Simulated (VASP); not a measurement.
# BaC2: band edges, masses and strain, part 2 of 3

Aim: the gap of BaC2, the masses at its band edges and their response to strain. The start is a computed cell from the Materials Project.

VASP 6.6.1, plane waves and PAW; the level of theory is named at each step.

So far, least gap on mesh and path (eV): step 3 (bands on a dense mesh, LDA) 1.47; step 5 (bands with spin-orbit coupling, LDA, spin-orbit coupling) 1.46.

### 8. Bands on the mesh of the strain series

The unstrained gap is taken on the mesh of the strained cells, so that mesh errors cancel.

Input file INCAR:

```
SYSTEM = BaC2
PREC = Accurate
ENCUT = 520
EDIFF = 1E-06
NELM = 100
ISMEAR = 0
SIGMA = 0.02
LREAL = .FALSE.
ALGO = Normal
GGA = CA
NBANDS = 22
LORBIT = 11
LWAVE = .FALSE.
LCHARG = .FALSE.
KPAR = 4
ISIF = 2
```

Input file POSCAR:

```
BaC2
1.0
   -2.2035210000      2.2035210000      3.6344930000
    2.2035210000     -2.2035210000      3.6344930000
    2.2035210000      2.2035210000     -3.6344930000
Ba C
1 2
Direct
    0.0000000000      0.0000000000      0.0000000000
    0.5865157192      0.5865157192      0.0000000000
    0.4134842808      0.4134842808      0.0000000000
```

Input file KPOINTS:

```
Automatic mesh
0
Gamma
10 10 10
0 0 0
```

Input file KPOINTS_OPT:

```
Line mode
16
Line-mode
Reciprocal
  0.00000000   0.00000000   0.00000000 GAMMA
  0.00000000   0.00000000   0.50000000 X

  0.00000000   0.00000000   0.50000000 X
 -0.18378782   0.18378782   0.50000000 Y

 -0.18378782   0.18378782   0.50000000 Y
 -0.34189391   0.34189391   0.34189391 S

 -0.34189391   0.34189391   0.34189391 S
  0.00000000   0.00000000   0.00000000 GAMMA

  0.00000000   0.00000000   0.00000000 GAMMA
  0.50000000   0.50000000  -0.50000000 Z

  0.50000000   0.50000000  -0.50000000 Z
  0.34189391   0.65810609  -0.34189391 S1

  0.34189391   0.65810609  -0.34189391 S1
  0.00000000   0.50000000   0.00000000 N

  0.00000000   0.50000000   0.00000000 N
  0.25000000   0.25000000   0.25000000 P

  0.25000000   0.25000000   0.25000000 P
  0.50000000   0.50000000  -0.18378782 Y1

  0.50000000   0.50000000  -0.18378782 Y1
  0.50000000   0.50000000  -0.50000000 Z

  0.00000000   0.00000000   0.50000000 X
  0.25000000   0.25000000   0.25000000 P
```

Potentials, in the order of the species: Ba_sv and C (LDA family, release 64).

Command:

```bash
> mpirun -np 4 vasp_std
```

Run time: 74 s. Hardware: 4 MPI ranks of Intel Xeon Platinum 8259CL at 2.50GHz (Skylake/Cascade Lake), shared host; peak memory 1.4 GiB.

This step gave:

```
SCF cycles                        : 15
bands                             : 22
irreducible k-points              : 102
free energy (TOTEN)               : -21.74 eV
Fermi energy                      : 0.2377 eV
pressure                          : -3.152 GPa
least gap on mesh and path        : 1.468 eV
least direct gap on mesh and path : 2.179 eV
least direct gap at k             : 0.06667, 0.06667, 0.4333
```

The electronic bands at the labelled points (eV, zero at the valence-band top; v1 is the highest filled band, c1 the lowest empty one):

```tsv
point	v4	v3	v2	v1	c1	c2	c3	c4
Γ	-2.33	-1.72	-0.86	-0.86	3.19	3.19	3.67	4.64
0.47 of the way	-2.48	-1.95	-1.07	-0.95	2.24	4.89	5.27	5.61
X	-2.47	-1.23	-0.91	-0.72	1.47	5.48	6.32	7.77
0.47 of the way	-2.53	-1.24	-1.18	-0.61	1.76	5.54	6.57	6.80
Y	-2.67	-1.61	-1.24	-0.47	2.72	5.46	5.74	6.81
0.53 of the way	-2.76	-1.79	-1.35	-0.39	3.96	4.50	6.13	6.98
S	-2.79	-1.80	-1.47	-0.37	4.20	4.93	5.89	6.78
0.47 of the way	-2.59	-2.06	-1.51	-0.86	3.36	4.03	5.39	6.71
Γ	-2.33	-1.72	-0.86	-0.86	3.19	3.19	3.67	4.64
0.47 of the way	-3.15	-0.96	-0.96	-0.30	3.11	4.36	4.36	5.22
Z	-2.80	-1.01	-1.01	-0.23	2.60	5.80	6.43	6.43
0.53 of the way	-2.80	-1.33	-1.19	-0.25	3.11	6.03	6.36	6.48
S1	-2.79	-1.80	-1.47	-0.37	4.20	4.93	5.89	6.78
0.47 of the way	-3.03	-1.95	-1.60	-0.23	4.59	4.96	5.58	6.33
N	-3.30	-1.99	-1.66	0.00	4.70	5.20	5.69	5.94
0.47 of the way	-3.16	-1.62	-1.44	-0.01	3.67	3.81	6.30	7.25
P	-2.99	-1.15	-1.15	-0.02	3.00	3.00	6.60	7.61
0.47 of the way	-2.84	-1.22	-1.22	-0.26	2.23	4.42	6.66	7.08
Y1	-2.67	-1.61	-1.24	-0.47	2.72	5.46	5.74	6.81
0.47 of the way	-2.79	-1.59	-1.14	-0.29	3.58	4.93	6.16	6.34
Z	-2.80	-1.01	-1.01	-0.23	2.60	5.80	6.43	6.43
jump to X	-2.47	-1.23	-0.91	-0.72	1.47	5.48	6.32	7.77
0.47 of the way	-2.74	-1.22	-1.00	-0.37	1.85	4.55	6.41	7.81
P	-2.99	-1.15	-1.15	-0.02	3.00	3.00	6.60	7.61
```

Of the projections kept (Ba, C), the largest for each band there; the rest of the weight can lie on other orbitals:

```tsv
point	v4	v3	v2	v1	c1	c2	c3	c4
Γ	C 0.99	C 0.87	C 0.96	C 0.96	Ba 0.64	Ba 0.64	Ba 1.00	Ba 0.83
X	C 0.93	C 0.83	C 0.90	C 0.88	Ba 0.70	Ba 0.56	Ba 0.92	C 0.73
Y	C 0.87	C 0.88	C 0.84	C 0.87	Ba 0.58	Ba 0.84	Ba 0.53	Ba 0.92
S	C 0.84	C 0.86	C 0.87	C 0.88	Ba 0.85	C 0.63	C 0.61	Ba 0.67
Γ	C 0.99	C 0.87	C 0.96	C 0.96	Ba 0.64	Ba 0.64	Ba 1.00	Ba 0.83
Z	C 0.81	C 0.92	C 0.92	C 0.88	Ba 1.00	Ba 0.74	C 0.68	C 0.68
```

The value for the least gap on mesh and path stays at 1.47 eV, as in step 3 (changed since: k-mesh 10×10×10 and points per path segment 16).

### 9. Strained cell, atoms relaxed, strain hydrostatic -0.5 %

Strain can move atoms inside the cell where symmetry leaves them free, so a relaxation comes before the gap is read.

INCAR, as its differences from that of step 8:

```diff
@@ -10,3 +10,3 @@
 GGA = CA
-NBANDS = 22
+NBANDS = 15
 LORBIT = 11
@@ -15,2 +15,5 @@
 KPAR = 4
+IBRION = 2
+NSW = 30
 ISIF = 2
+EDIFFG = -0.003
```

Input file POSCAR:

```
BaC2
1.0
   -2.1925033950      2.1925033950      3.6163205350
    2.1925033950     -2.1925033950      3.6163205350
    2.1925033950      2.1925033950     -3.6163205350
Ba C
1 2
Direct
    0.0000000000      0.0000000000      0.0000000000
    0.5865157192      0.5865157192      0.0000000000
    0.4134842808      0.4134842808      0.0000000000
```

KPOINTS is that of step 8.

Command:

```bash
> mpirun -np 4 vasp_std
```

Run time: 55 s. Hardware: 4 MPI ranks; peak memory 1 GiB; 2.9 min of CPU time.

Step by step:

```tsv
step	energy less that of the first step (eV)	largest force (eV/Å)
1	0.0000	0.4410
2	0.0476	2.5492
3	-0.0012	0.0008
```

This step gave:

| Quantity | Value |
| --- | --- |
| SCF cycles | 27 |
| bands | 15 |
| free energy (TOTEN) | -21.76 eV |
| Fermi energy | 0.351 eV |
| pressure | -2.595 GPa |
| least direct gap at k | 0.5, 0.5, 0 |
| gap on the k-mesh | 1.416 eV |
| least direct gap on the k-mesh | 2.163 eV |

The relaxation ends 0.4 meV an atom lower, with a largest force of 7.6e-4 eV/Å.

### 10. Bands of the strained cell, strain hydrostatic -0.5 %

The gap is read at the strained, relaxed geometry.

INCAR, as its differences from that of step 9:

```diff
@@ -10,3 +10,3 @@
 GGA = CA
-NBANDS = 15
+NBANDS = 22
 LORBIT = 11
@@ -15,5 +15,2 @@
 KPAR = 4
-IBRION = 2
-NSW = 30
 ISIF = 2
-EDIFFG = -0.003
```

Input file POSCAR:

```
BaC2
1.0
   -2.1925033950      2.1925033950      3.6163205350
    2.1925033950     -2.1925033950      3.6163205350
    2.1925033950      2.1925033950     -3.6163205350
Ba C
1 2
Direct
    0.0000000000      0.0000000000      0.0000000000
    0.5869053964      0.5869053964      0.0000000000
    0.4130946036      0.4130946036      0.0000000000
```

KPOINTS is that of step 9.

KPOINTS_OPT is that of step 8.

Command:

```bash
> mpirun -np 4 vasp_std
```

Wall time 73 s (4 MPI ranks); peak memory 1.4 GiB.

Numbers from this step:

```yaml
scf_cycles: 14
bands: 22
fermi_energy: 0.2865 eV
pressure: -2.587 GPa
least_gap_on_mesh_and_path: 1.416 eV
least_direct_gap_on_mesh_and_path: 2.153 eV
valence_top_at_k: 0, 0.5, 0
least_direct_gap_at_k: 0.06667, 0.06667, 0.4333
```

Electronic bands along the path, in eV, zero at the valence-band top; v1 is the highest filled band, c1 the lowest empty one:

```tsv
point	v4	v3	v2	v1	c1	c2	c3	c4
Γ	-2.34	-1.76	-0.88	-0.88	3.16	3.16	3.67	4.68
0.53 of the way	-2.50	-1.96	-1.05	-0.97	2.03	5.34	5.71	5.82
X	-2.48	-1.24	-0.92	-0.75	1.42	5.49	6.37	7.84
0.53 of the way	-2.56	-1.25	-1.24	-0.62	1.81	5.57	6.70	6.70
Y	-2.68	-1.64	-1.24	-0.50	2.69	5.49	5.75	6.88
0.47 of the way	-2.77	-1.81	-1.35	-0.42	3.78	4.60	6.08	7.00
S	-2.80	-1.83	-1.50	-0.39	4.21	4.93	5.89	6.83
0.53 of the way	-2.56	-2.04	-1.46	-0.95	3.24	3.81	5.13	6.38
Γ	-2.34	-1.76	-0.88	-0.88	3.16	3.16	3.67	4.68
0.47 of the way	-3.18	-0.98	-0.98	-0.30	3.09	4.35	4.35	5.27
Z	-2.80	-1.02	-1.02	-0.25	2.58	5.88	6.44	6.44
0.47 of the way	-2.80	-1.29	-1.17	-0.26	2.98	6.17	6.32	6.49
S1	-2.80	-1.83	-1.50	-0.39	4.21	4.93	5.89	6.83
0.47 of the way	-3.06	-1.99	-1.64	-0.25	4.59	4.99	5.57	6.37
N	-3.35	-2.03	-1.70	0.00	4.69	5.24	5.68	5.99
0.47 of the way	-3.20	-1.64	-1.46	-0.01	3.66	3.79	6.35	7.32
P	-3.02	-1.15	-1.15	-0.02	2.98	2.98	6.67	7.69
0.47 of the way	-2.87	-1.23	-1.23	-0.27	2.20	4.41	6.72	7.15
Y1	-2.68	-1.64	-1.24	-0.50	2.69	5.49	5.75	6.88
0.47 of the way	-2.80	-1.62	-1.16	-0.31	3.57	4.93	6.18	6.41
Z	-2.80	-1.02	-1.02	-0.25	2.58	5.88	6.44	6.44
jump to X	-2.48	-1.24	-0.92	-0.75	1.42	5.49	6.37	7.84
0.47 of the way	-2.76	-1.23	-1.00	-0.39	1.81	4.55	6.47	7.89
P	-3.02	-1.15	-1.15	-0.02	2.98	2.98	6.67	7.69
```

Of the projections kept (Ba, C), the largest for each band there; the rest of the weight can lie on other orbitals:

```tsv
point	v4	v3	v2	v1	c1	c2	c3	c4
Γ	C 0.99	C 0.86	C 0.96	C 0.96	Ba 0.64	Ba 0.64	Ba 1.00	Ba 0.83
X	C 0.92	C 0.82	C 0.90	C 0.87	Ba 0.70	Ba 0.55	Ba 0.92	C 0.73
Y	C 0.87	C 0.88	C 0.83	C 0.87	Ba 0.57	Ba 0.84	Ba 0.52	Ba 0.92
S	C 0.83	C 0.85	C 0.87	C 0.88	Ba 0.85	C 0.64	C 0.64	Ba 0.68
Γ	C 0.99	C 0.86	C 0.96	C 0.96	Ba 0.64	Ba 0.64	Ba 1.00	Ba 0.83
Z	C 0.80	C 0.92	C 0.92	C 0.88	Ba 1.00	Ba 0.74	C 0.71	C 0.71
```

Between step 8 and this run (strain hydrostatic -0.5 %) the value for the least gap on mesh and path moves from 1.47 eV to 1.42 eV.

### 11. Strained cell, atoms relaxed, strain hydrostatic 0.5 %

INCAR, as its differences from that of step 10:

```diff
@@ -10,3 +10,3 @@
 GGA = CA
-NBANDS = 22
+NBANDS = 15
 LORBIT = 11
@@ -15,2 +15,5 @@
 KPAR = 4
+IBRION = 2
+NSW = 30
 ISIF = 2
+EDIFFG = -0.003
```

Input file POSCAR:

```
BaC2
1.0
   -2.2145386050      2.2145386050      3.6526654650
    2.2145386050     -2.2145386050      3.6526654650
    2.2145386050      2.2145386050     -3.6526654650
Ba C
1 2
Direct
    0.0000000000      0.0000000000      0.0000000000
    0.5865157192      0.5865157192      0.0000000000
    0.4134842808      0.4134842808      0.0000000000
```

KPOINTS is that of step 10.

Command:

```bash
> mpirun -np 4 vasp_std
```

It took 58 s on 4 MPI ranks; peak memory 1 GiB.

Step by step:

```tsv
step	energy less that of the first step (eV)	largest force (eV/Å)
1	0.0000	0.4206
2	0.0491	2.9773
3	-0.0012	0.0004
```

The relaxation ends 0.4 meV an atom lower, with a largest force of 4.0e-4 eV/Å.

### 12. Bands of the strained cell, strain hydrostatic 0.5 %

INCAR, as its differences from that of step 11:

```diff
@@ -10,3 +10,3 @@
 GGA = CA
-NBANDS = 15
+NBANDS = 22
 LORBIT = 11
@@ -15,5 +15,2 @@
 KPAR = 4
-IBRION = 2
-NSW = 30
 ISIF = 2
-EDIFFG = -0.003
```

Input file POSCAR:

```
BaC2
1.0
   -2.2145386050      2.2145386050      3.6526654650
    2.2145386050     -2.2145386050      3.6526654650
    2.2145386050      2.2145386050     -3.6526654650
Ba C
1 2
Direct
    0.0000000000      0.0000000000      0.0000000000
    0.5861320285      0.5861320285      0.0000000000
    0.4138679715      0.4138679715      0.0000000000
```

KPOINTS is that of step 11.

KPOINTS_OPT is that of step 10.

Command:

```bash
> mpirun -np 4 vasp_std
```

The job ended after 73 s (4 MPI ranks; peak memory 1.4 GiB; 3.9 min of CPU time).

The run ends at a pressure of -3.68 GPa, with forces up to 3.0e-4 eV/Å.

### 13. Strained cell, atoms relaxed, strain along x -0.5 %

INCAR, as its differences from that of step 12:

```diff
@@ -10,3 +10,3 @@
 GGA = CA
-NBANDS = 22
+NBANDS = 15
 LORBIT = 11
@@ -15,2 +15,5 @@
 KPAR = 4
+IBRION = 2
+NSW = 30
 ISIF = 2
+EDIFFG = -0.003
```

Input file POSCAR:

```
BaC2
1.0
   -2.1925033950      2.2035210000      3.6344930000
    2.1925033950     -2.2035210000      3.6344930000
    2.1925033950      2.2035210000     -3.6344930000
Ba C
1 2
Direct
    0.0000000000      0.0000000000      0.0000000000
    0.5865157192      0.5865157192      0.0000000000
    0.4134842808      0.4134842808      0.0000000000
```

KPOINTS is that of step 12.

Command:

```bash
> mpirun -np 4 vasp_std
```

Run time: 61 s. Hardware: 4 MPI ranks; peak memory 1.2 GiB; 3.3 min of CPU time.

The run keeps the 8 symmetry operations of its start, so it cannot find a distortion of lower symmetry.

Hardly anything moved in the relaxation; the energy changed by under 0.2 meV an atom.

### 14. Bands of the strained cell, strain along x -0.5 %

INCAR, as its differences from that of step 13:

```diff
@@ -10,3 +10,3 @@
 GGA = CA
-NBANDS = 15
+NBANDS = 22
 LORBIT = 11
@@ -15,5 +15,2 @@
 KPAR = 4
-IBRION = 2
-NSW = 30
 ISIF = 2
-EDIFFG = -0.003
```

Input file POSCAR:

```
BaC2
1.0
   -2.1925033950      2.2035210000      3.6344930000
    2.1925033950     -2.2035210000      3.6344930000
    2.1925033950      2.2035210000     -3.6344930000
Ba C
1 2
Direct
    0.0000000000      0.0000000000      0.0000000000
    0.5865085312      0.5865085312      0.0000000000
    0.4134914688      0.4134914688      0.0000000000
```

KPOINTS is that of step 13.

Input file KPOINTS_OPT:

```
Line mode
16
Line-mode
Reciprocal
  0.00000000   0.00000000   0.00000000 GAMMA
 -0.34097727   0.34097727   0.34097727 X

 -0.34097727   0.34097727   0.34097727 X
 -0.18287117   0.18287117   0.49908336 L

 -0.18287117   0.18287117   0.49908336 L
  0.00000000   0.00000000   0.50000000 T

  0.00000000   0.00000000   0.50000000 T
  0.25000000   0.25000000   0.25000000 W

  0.25000000   0.25000000   0.25000000 W
  0.00000000   0.50000000   0.00000000 R

  0.00000000   0.50000000   0.00000000 R
  0.34097727   0.65902273  -0.34097727 X1

  0.34097727   0.65902273  -0.34097727 X1
  0.50000000   0.50000000  -0.50000000 Z

  0.50000000   0.50000000  -0.50000000 Z
  0.00000000   0.00000000   0.00000000 GAMMA

  0.00000000   0.00000000   0.00000000 GAMMA
  0.34189391  -0.34189391   0.34189391 Y

  0.34189391  -0.34189391   0.34189391 Y
  0.50000000   0.00000000   0.00000000 S

  0.50000000   0.00000000   0.00000000 S
  0.25000000   0.25000000   0.25000000 W

  0.18287117  -0.18287117   0.50091664 L1
  0.34189391  -0.34189391   0.34189391 Y

  0.65810609   0.34189391  -0.34189391 Y1
  0.50000000   0.50000000  -0.50000000 Z
```

Command:

```bash
> mpirun -np 4 vasp_std
```

Run time: 87 s. Hardware: 4 MPI ranks; peak memory 1.9 GiB.

Electronic bands along the path, in eV, zero at the valence-band top; v1 is the highest filled band, c1 the lowest empty one:

```tsv
point	v4	v3	v2	v1	c1	c2	c3	c4
Γ	-2.34	-1.73	-0.87	-0.86	3.16	3.21	3.66	4.67
0.53 of the way	-2.60	-2.08	-1.53	-0.87	3.35	4.01	5.43	6.74
X	-2.80	-1.82	-1.50	-0.37	4.25	4.92	5.89	6.78
0.47 of the way	-2.77	-1.81	-1.37	-0.39	3.95	4.54	6.12	7.02
L	-2.68	-1.62	-1.24	-0.48	2.71	5.49	5.72	6.84
0.53 of the way	-2.54	-1.24	-1.18	-0.61	1.75	5.52	6.60	6.84
T	-2.48	-1.23	-0.91	-0.72	1.45	5.46	6.34	7.80
0.47 of the way	-2.74	-1.22	-0.99	-0.38	1.84	4.54	6.44	7.84
W	-2.99	-1.15	-1.14	-0.02	2.98	2.99	6.63	7.62
0.53 of the way	-3.17	-1.62	-1.45	-0.01	3.66	3.79	6.35	7.28
R	-3.31	-2.00	-1.69	0.00	4.70	5.22	5.68	5.99
0.53 of the way	-3.04	-1.97	-1.63	-0.23	4.58	5.01	5.57	6.34
X1	-2.80	-1.82	-1.50	-0.37	4.25	4.92	5.89	6.78
0.47 of the way	-2.81	-1.34	-1.20	-0.24	3.12	6.03	6.40	6.47
Z	-2.80	-1.01	-1.00	-0.23	2.60	5.83	6.41	6.43
0.47 of the way	-3.16	-0.98	-0.97	-0.19	2.99	4.65	4.68	5.38
Γ	-2.34	-1.73	-0.87	-0.86	3.16	3.21	3.66	4.67
0.47 of the way	-2.56	-2.01	-1.43	-0.93	3.27	3.85	5.09	6.35
Y	-2.80	-1.81	-1.47	-0.37	4.19	4.95	5.91	6.78
0.53 of the way	-3.10	-1.97	-1.62	-0.19	4.60	5.04	5.59	6.24
S	-3.32	-2.00	-1.66	0.00	4.71	5.21	5.70	5.94
0.53 of the way	-3.14	-1.53	-1.38	-0.01	3.51	3.62	6.49	7.18
W	-2.99	-1.15	-1.14	-0.02	2.98	2.99	6.63	7.62
jump to L1	-2.68	-1.62	-1.24	-0.48	2.71	5.49	5.72	6.84
0.53 of the way	-2.77	-1.80	-1.35	-0.39	3.96	4.50	6.12	7.01
Y	-2.80	-1.81	-1.47	-0.37	4.19	4.95	5.91	6.78
```

Of the projections kept (Ba, C), the largest for each band there; the rest of the weight can lie on other orbitals:

```tsv
point	v4	v3	v2	v1	c1	c2	c3	c4
Γ	C 0.99	C 0.87	C 0.96	C 0.96	Ba 0.64	Ba 0.64	Ba 1.00	Ba 0.83
X	C 0.84	C 0.86	C 0.87	C 0.88	Ba 0.85	C 0.63	C 0.63	Ba 0.67
L	C 0.87	C 0.88	C 0.83	C 0.87	Ba 0.58	Ba 0.84	Ba 0.53	Ba 0.92
T	C 0.93	C 0.82	C 0.90	C 0.88	Ba 0.70	Ba 0.56	Ba 0.92	C 0.73
W	C 0.93	C 0.84	C 0.84	C 0.91	Ba 0.59	Ba 0.59	Ba 0.87	Ba 0.93
R	C 0.90	C 0.86	C 0.85	C 0.91	C 0.91	Ba 0.71	C 0.98	Ba 0.88
```

Between step 8 and this run (strain along x -0.5 %) the value for the least gap on mesh and path moves from 1.47 eV to 1.45 eV.

### 15. Strained cell, atoms relaxed, strain along x 0.5 %

INCAR, as its differences from that of step 14:

```diff
@@ -10,3 +10,3 @@
 GGA = CA
-NBANDS = 22
+NBANDS = 15
 LORBIT = 11
@@ -15,2 +15,5 @@
 KPAR = 4
+IBRION = 2
+NSW = 30
 ISIF = 2
+EDIFFG = -0.003
```

Input file POSCAR:

```
BaC2
1.0
   -2.2145386050      2.2035210000      3.6344930000
    2.2145386050     -2.2035210000      3.6344930000
    2.2145386050      2.2035210000     -3.6344930000
Ba C
1 2
Direct
    0.0000000000      0.0000000000      0.0000000000
    0.5865157192      0.5865157192      0.0000000000
    0.4134842808      0.4134842808      0.0000000000
```

KPOINTS is that of step 14.

Command:

```bash
> mpirun -np 4 vasp_std
```

The job ended after 59 s (4 MPI ranks; peak memory 1.2 GiB; 3.5 min of CPU time).

No atom moved by 0.005 Å in the relaxation.

### 16. Bands of the strained cell, strain along x 0.5 %

INCAR, as its differences from that of step 15:

```diff
@@ -10,3 +10,3 @@
 GGA = CA
-NBANDS = 15
+NBANDS = 22
 LORBIT = 11
@@ -15,5 +15,2 @@
 KPAR = 4
-IBRION = 2
-NSW = 30
 ISIF = 2
-EDIFFG = -0.003
```

Input file POSCAR:

```
BaC2
1.0
   -2.2145386050      2.2035210000      3.6344930000
    2.2145386050     -2.2035210000      3.6344930000
    2.2145386050      2.2035210000     -3.6344930000
Ba C
1 2
Direct
    0.0000000000      0.0000000000      0.0000000000
    0.5865273502      0.5865273502      0.0000000000
    0.4134726498      0.4134726498      0.0000000000
```

KPOINTS is that of step 15.

Input file KPOINTS_OPT:

```
Line mode
16
Line-mode
Reciprocal
  0.00000000   0.00000000   0.00000000 GAMMA
 -0.34189391   0.34189391  -0.34189391 X

 -0.34189391   0.34189391  -0.34189391 X
 -0.18470905   0.18470905  -0.49907876 L

 -0.18470905   0.18470905  -0.49907876 L
  0.00000000   0.00000000  -0.50000000 T

  0.00000000   0.00000000  -0.50000000 T
 -0.25000000  -0.25000000  -0.25000000 W

 -0.25000000  -0.25000000  -0.25000000 W
 -0.50000000   0.00000000   0.00000000 R

 -0.50000000   0.00000000   0.00000000 R
 -0.65810609  -0.34189391   0.34189391 X1

 -0.65810609  -0.34189391   0.34189391 X1
 -0.50000000  -0.50000000   0.50000000 Z

 -0.50000000  -0.50000000   0.50000000 Z
  0.00000000   0.00000000   0.00000000 GAMMA

  0.00000000   0.00000000   0.00000000 GAMMA
  0.34281514  -0.34281514  -0.34281514 Y

  0.34281514  -0.34281514  -0.34281514 Y
  0.00000000  -0.50000000   0.00000000 S

  0.00000000  -0.50000000   0.00000000 S
 -0.25000000  -0.25000000  -0.25000000 W

  0.18470905  -0.18470905  -0.50092124 L1
  0.34281514  -0.34281514  -0.34281514 Y

 -0.34281514  -0.65718486   0.34281514 Y1
 -0.50000000  -0.50000000   0.50000000 Z
```

Command:

```bash
> mpirun -np 4 vasp_std
```

It took 88 s on 4 MPI ranks; peak memory 1.9 GiB.

Electronic bands along the path, in eV, zero at the valence-band top; v1 is the highest filled band, c1 the lowest empty one:

```tsv
point	v4	v3	v2	v1	c1	c2	c3	c4
Γ	-2.33	-1.71	-0.87	-0.86	3.16	3.20	3.68	4.61
0.47 of the way	-2.54	-1.99	-1.43	-0.91	3.26	3.81	5.12	6.27
X	-2.79	-1.79	-1.48	-0.37	4.21	4.90	5.87	6.78
0.47 of the way	-2.76	-1.78	-1.36	-0.40	3.95	4.49	6.14	6.94
L	-2.67	-1.61	-1.24	-0.48	2.73	5.42	5.75	6.77
0.53 of the way	-2.53	-1.24	-1.18	-0.61	1.77	5.55	6.54	6.77
T	-2.47	-1.24	-0.92	-0.72	1.48	5.50	6.28	7.75
0.47 of the way	-2.74	-1.23	-1.00	-0.38	1.86	4.57	6.38	7.76
W	-2.99	-1.15	-1.15	-0.02	3.01	3.02	6.57	7.58
0.53 of the way	-3.16	-1.61	-1.44	-0.01	3.68	3.80	6.29	7.20
R	-3.30	-1.98	-1.66	0.00	4.69	5.18	5.68	5.94
0.47 of the way	-3.08	-1.95	-1.62	-0.19	4.56	5.05	5.56	6.22
X1	-2.79	-1.79	-1.48	-0.37	4.21	4.90	5.87	6.78
0.47 of the way	-2.80	-1.33	-1.19	-0.25	3.11	6.02	6.32	6.48
Z	-2.80	-1.01	-1.00	-0.23	2.60	5.77	6.42	6.43
0.47 of the way	-3.16	-0.98	-0.97	-0.18	3.00	4.65	4.69	5.31
Γ	-2.33	-1.71	-0.87	-0.86	3.16	3.20	3.68	4.61
0.47 of the way	-2.54	-2.00	-1.41	-0.92	3.26	3.85	5.07	6.28
Y	-2.79	-1.79	-1.45	-0.38	4.16	4.94	5.89	6.78
0.47 of the way	-3.03	-1.94	-1.58	-0.24	4.59	4.91	5.58	6.32
S	-3.30	-1.98	-1.64	0.00	4.70	5.17	5.70	5.90
0.53 of the way	-3.13	-1.52	-1.38	-0.01	3.53	3.64	6.44	7.10
W	-2.99	-1.15	-1.15	-0.02	3.01	3.02	6.57	7.58
jump to L1	-2.67	-1.61	-1.24	-0.48	2.73	5.42	5.75	6.77
0.47 of the way	-2.76	-1.77	-1.32	-0.40	3.80	4.54	6.08	6.87
Y	-2.79	-1.79	-1.45	-0.38	4.16	4.94	5.89	6.78
```

Of the projections kept (Ba, C), the largest for each band there; the rest of the weight can lie on other orbitals:

```tsv
point	v4	v3	v2	v1	c1	c2	c3	c4
Γ	C 0.99	C 0.87	C 0.96	C 0.96	Ba 0.64	Ba 0.64	Ba 1.00	Ba 0.83
X	C 0.84	C 0.86	C 0.87	C 0.88	Ba 0.85	C 0.62	C 0.60	Ba 0.67
L	C 0.87	C 0.88	C 0.84	C 0.87	Ba 0.58	Ba 0.84	Ba 0.53	Ba 0.92
T	C 0.93	C 0.83	C 0.90	C 0.88	Ba 0.70	Ba 0.57	Ba 0.92	C 0.73
W	C 0.93	C 0.85	C 0.85	C 0.91	Ba 0.59	Ba 0.59	Ba 0.87	Ba 0.93
R	C 0.90	C 0.86	C 0.86	C 0.91	C 0.91	Ba 0.71	C 0.98	Ba 0.88
```

For the least gap on mesh and path, step 8 gave 1.47 eV; this run, with strain along x 0.5 %, gives 1.48 eV.

(Continued in part 3 of 3.)

[Lines on the potential files, build, host, timing and source positions are cut from VASP's logs without a mark.]

[Logs are printed without paths, hosts, clocks, repeated set-up lines and the standing remarks that a program may print on its own settings, such as how far it seeks lower states.]

[Hosts, paths, dates, database ids (printed as entryN), source tags and the programs' standing remarks are cut or masked in the printed files.]

[In band tables of VASP the shares of atoms and orbitals are scaled to a sum of 1 inside the atoms' spheres.]
